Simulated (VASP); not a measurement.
# LuAl3 (Pm-3m) in VASP: relaxation of cell and atoms with PBEsol

Aim: the relaxation of cell and atoms of LuAl3 with PBEsol.

Everything below comes from runs of VASP 6.6.1. Logs are shortened: lines on timing, memory, paths and dates and some standing lists are left out, and cuts for length are marked.

### 1 The cell of the first run

Symmetry: Pm-3m, No. 221, cubic system. Conventional cell: a = 4.169 Å, b = 4.169 Å, c = 4.169 Å, α = 90.00°, β = 90.00°, γ = 90.00°. Within 3.9 Å of Lu (site symmetry m-3m) lie 12 Al at 2.95 Å. Within 3.9 Å of Al (site symmetry 4/mmm) lie 4 Lu at 2.95 Å and 8 Al at 2.95 Å.

### 2 Relaxation of cell and atoms, PBEsol

Input file INCAR:

```
ALGO = Normal ; EDIFF = 1E-7
EDIFFG = -0.02 ; ENCUT = 600
GGA = PS ; GGA_COMPAT = F
IBRION = 2 ; ISIF = 3
ISMEAR = 1 ; LASPH = T
LCHARG = F ; LREAL = F
LWAVE = F ; NELM = 120
NELMIN = 4 ; NSW = 60
PREC = Accurate ; SIGMA = 0.1
```

Input file KPOINTS:

```
k-points
0
Gamma
  4 4 4
```

Input file POSCAR:

```
LuAl3
1.0
    4.1685422600      0.0000000000      0.0000000000
    0.0000000000      4.1685422600      0.0000000000
    0.0000000000      0.0000000000      4.1685422600
Lu Al
1 3
Direct
    0.0000000000      0.0000000000      0.0000000000
    0.0000000000      0.5000000000      0.5000000000
    0.5000000000      0.5000000000      0.0000000000
    0.5000000000      0.0000000000      0.5000000000
```

Potentials or basis: VASP PAW PBE potentials, release 64 (Lu, Al).

Started as:

```console
$ cat potpaw_PBE.64/Lu/POTCAR potpaw_PBE.64/Al/POTCAR > POTCAR
$ mpirun -np 1 vasp_std > vasp.out
```

OUTCAR:

```text
EDIFF = 1E-7
   EDIFFG = -0.02
   ENCUT = 600
   GGA = PS
   IBRION = 2
   ISIF = 3
   ISMEAR = 1
   LASPH = T
   LREAL = F
   NELM = 120
   NELMIN = 4
   NSW = 60
   PREC = Accurate

 ion  position               nearest neighbor table
   1  0.000  0.000  0.000-   2 2.95   3 2.95   4 2.95   2 2.95   4 2.95   2 2.95   3 2.95   2 2.95
                             3 2.95   4 2.95   4 2.95   3 2.95
   2  0.000  0.500  0.500-   1 2.95   3 2.95   4 2.95   1 2.95   3 2.95   1 2.95   4 2.95   1 2.95
                             3 2.95   4 2.95   3 2.95   4 2.95
   3  0.500  0.500  0.000-   1 2.95   2 2.95   4 2.95   2 2.95   4 2.95   1 2.95   4 2.95   4 2.95
                             1 2.95   2 2.95   2 2.95   1 2.95
   4  0.500  0.000  0.500-   1 2.95   2 2.95   3 2.95   1 2.95   3 2.95   2 2.95   3 2.95   3 2.95
                             1 2.95   2 2.95   1 2.95   2 2.95

  LATTYP: Found a simple cubic cell.
 ALAT       =     4.1685422600

  Lattice vectors:

 A1 = (   4.1685422600,   0.0000000000,   0.0000000000)
 A2 = (   0.0000000000,   4.1685422600,   0.0000000000)
 A3 = (   0.0000000000,   0.0000000000,   4.1685422600)

Analysis of symmetry for initial positions (statically):
=====================================================================
 Subroutine PRICEL returns:
 Original cell was already a primitive cell.

 Routine SETGRP: Setting up the symmetry group for a
 simple cubic supercell.

 Subroutine GETGRP returns: Found 48 space group operations
 (whereof 48 operations were pure point group operations)
 out of a pool of 48 trial point group operations.

The static configuration has the point symmetry O_h .

Analysis of symmetry for dynamics (positions and initial velocities):
=====================================================================
 Subroutine PRICEL returns:
 Original cell was already a primitive cell.

 Routine SETGRP: Setting up the symmetry group for a
 simple cubic supercell.

 Subroutine GETGRP returns: Found 48 space group operations
 (whereof 48 operations were pure point group operations)
 out of a pool of 48 trial point group operations.

The dynamic configuration has the point symmetry O_h .

 Subroutine INISYM returns: Found 48 space group operations
 (whereof 48 operations are pure point group operations),
 and found     1 'primitive' translations

----------------------------------------------------------------------------------------

                                     Primitive cell

[... 81 lines left out ...]
   EDIFFG = -.2E-01   stopping-criterion for IOM
   NSW    =     60    number of steps for IOM
   IBRION =      2    ionic relax: 0-MD 1-quasi-New 2-CG
   NFREE  =      1    steps in history (QN), initial steepest desc. (CG)
   ISIF   =      3    stress and relaxation
   ISYM   =      2    0-nonsym 1-usesym 2-fastsym
   POTIM  = 0.5000    time-step for ionic-motion
   TEBEG  =    0.0;   TEEND  =   0.0 temperature during run
   PSTRESS=    0.0 pullay stress
   NELECT =      34.0000    total number of electrons
   NUPDOWN=      -1.0000    fix difference up-down
   EMIN   =  10.00;   EMAX   =-10.00  energy-range for DOS
   EFERMI =   0.00;   METHOD = LEGACY
   ISMEAR =     1;   SIGMA  =   0.10  broadening in eV -4-tet -1-fermi 0-gaus
   EFERMI_NEDOS =   21; number of points for ismear=-14 and -15
   IALGO  =     38    algorithm
   IMIX   =      4    mixing-type and parameters
     AMIX     =   0.40;   BMIX     =  1.00
     AMIX_MAG =   1.60;   BMIX_MAG =  1.00
  volume/ion in A,a.u.               =      18.11       122.21
  Fermi-wavevector in a.u.,A,eV,Ry     =   1.272283  2.404266 22.023792  1.618703
  Thomas-Fermi vector in A             =   2.405170
   LORBIT       =      0    0 simple, 1 ext, 2 COOP (PROOUT), +10 PAW based schemes
   GGA     = PS    functional components
   LHFCALC =     F    Hartree Fock is set to
   AEXX    =    0.0000 exact exchange contribution
   IVDW    =     0    specifies the selected vdW correction
   LEPSILON=     F    determine dielectric tensor
   LRPA    =     F    only Hartree local field effects (RPA)
 conjugate gradient relaxation of ions
 non-spin polarized calculation
 Methfessel and Paxton  Order N= 1 SIGMA  =   0.10
  energy-cutoff  :      600.00
  volume of cell :       72.44
 maximum number of plane-waves:      2469
 NGX is ok and might be reduce to    36
   NGX = 17   NGY = 17   NGZ = 17

 number of electron      34.0000008 magnetization

 Free energy of the ion-electron system (eV)
  ---------------------------------------------------
  ext. energy  EPLUGINS =         0.00000000
  ---------------------------------------------------
  free energy    TOTEN  =       -18.82071608 eV

  energy without entropy =      -18.81530331  energy(sigma->0) =      -18.81891182

 E-fermi :   6.2824     XC(G=0): -10.8086

 val. band max:        6.2766584585   @ k =   0.5000   0.2500   0.0000
 cond. band min:       6.3363272537   @ k =   0.5000   0.2500   0.2500
 fundamental gap:      0.0596687952
 Fermi energy:         6.2823930474

 k-point     1 :       0.0000    0.0000    0.0000
  band No.  band energies     occupation
      1     -49.4078      2.00000
      2     -20.1382      2.00000
      3     -20.1382      2.00000
      4     -20.1382      2.00000
      5      -3.6144      2.00000
      6       1.6180      2.00000
[... 229 lines left out ...]
     20      10.3772      0.00000
     21      10.3772      0.00000

------------------------ aborting loop because EDIFF is reached ----------------------------------------

  FORCE on cell =-STRESS in cart. coord.  units (eV):
  Direction    XX          YY          ZZ          XY          YZ          ZX
  --------------------------------------------------------------------------------------
  -------------------------------------------------------------------------------------
  Total        0.0436956      0.0436956      0.0436956      0.0000000      0.0000000      0.0000000
  in kB        0.9664861      0.9664861      0.9664861      0.0000000      0.0000000      0.0000000
  external PRESSURE =       0.9664861 kB  Pullay stress =       0.0000000 kB

 VOLUME and BASIS-vectors are now :
 -----------------------------------------------------------------------------
  energy-cutoff  :      600.00
  volume of cell :       72.44
      direct lattice vectors                 reciprocal lattice vectors
     4.168542260  0.000000000  0.000000000     0.239892014  0.000000000  0.000000000
     0.000000000  4.168542260  0.000000000     0.000000000  0.239892014  0.000000000
     0.000000000  0.000000000  4.168542260     0.000000000  0.000000000  0.239892014

 POSITION                                       TOTAL-FORCE (eV/Angst)
 -----------------------------------------------------------------------------------
      0.00000      0.00000      0.00000         0.000000      0.000000      0.000000
      0.00000      2.08427      2.08427         0.000000      0.000000      0.000000
      2.08427      2.08427      0.00000         0.000000      0.000000      0.000000
      2.08427      0.00000      2.08427         0.000000      0.000000      0.000000
 -----------------------------------------------------------------------------------
    total drift:                                0.000000     -0.000000     -0.000000

  FREE ENERGIE OF THE ION-ELECTRON SYSTEM (eV)
  ---------------------------------------------------
  free  energy   TOTEN  =       -18.8207160780 eV

  energy  without entropy=      -18.8153033067  energy(sigma->0) =      -18.81891182

 reached required accuracy - stopping structural energy minimisation
```

OSZICAR:

```text
N       E                     dE             d eps       ncg     rms          rms(c)
DAV:   1     0.159933716121E+03    0.15993E+03   -0.14632E+04   533   0.490E+03
DAV:   2    -0.518747589954E+01   -0.16512E+03   -0.16161E+03   441   0.501E+02
DAV:   3    -0.184877853754E+02   -0.13300E+02   -0.13145E+02   510   0.949E+01
DAV:   4    -0.191021655554E+02   -0.61438E+00   -0.60619E+00   647   0.181E+01
DAV:   5    -0.191192291975E+02   -0.17064E-01   -0.17056E-01   538   0.292E+00    0.552E+00
DAV:   6    -0.188874854954E+02    0.23174E+00   -0.56641E-01   546   0.233E+01    0.278E+00
DAV:   7    -0.188272570031E+02    0.60228E-01   -0.17581E-01   608   0.394E+00    0.606E-01
DAV:   8    -0.188217974011E+02    0.54596E-02   -0.11909E-02   705   0.112E+00    0.211E-01
DAV:   9    -0.188207703769E+02    0.10270E-02   -0.28332E-03   610   0.379E-01    0.987E-02
DAV:  10    -0.188207202034E+02    0.50173E-04   -0.53906E-04   599   0.393E-01    0.473E-02
DAV:  11    -0.188207156980E+02    0.45054E-05   -0.55155E-05   652   0.180E-01    0.637E-03
DAV:  12    -0.188207168260E+02   -0.11280E-05   -0.75323E-06   620   0.219E-02    0.451E-03
DAV:  13    -0.188207165389E+02    0.28710E-06   -0.23466E-06   628   0.187E-02    0.298E-03
DAV:  14    -0.188207161001E+02    0.43877E-06   -0.26418E-07   445   0.581E-03    0.200E-03
DAV:  15    -0.188207160780E+02    0.22135E-07   -0.47797E-08   308   0.159E-03
   1 F= -.18820716E+02 E0= -.18818912E+02  d E =-.188207E+02
```

Wall time 41 s (1 thread of Intel Xeon (Emerald Rapids), shared host); peak memory 0.22 GiB.

What came out:

```
Free energy             : -18.8207 eV
Pressure after relaxing : 0.1 GPa
Band gap on the k mesh  : zero (bands 17 and 18 overlap by 3.06 eV)
```

Final structure:
```
Lu Al
1.0
     4.16854    0.00000    0.00000
     0.00000    4.16854    0.00000
     0.00000    0.00000    4.16854
Lu Al
1 3
Direct
  0.00000 0.00000 0.00000
  0.00000 0.50000 0.50000
  0.50000 0.50000 0.00000
  0.50000 0.00000 0.50000
```

Caveat: the k points lie up to 0.38 Å⁻¹ apart in the final cell, too coarse for converged energies and pressures of a metal; the relaxation stopped at its first step, so nothing moved; the PAW data sets were made with another functional, which shifts forces and pressure a little; spin-orbit coupling is left out, which moves the levels of the heavy elements.

The gap in the log of VASP goes by the Fermi energy; the results here count the filled bands.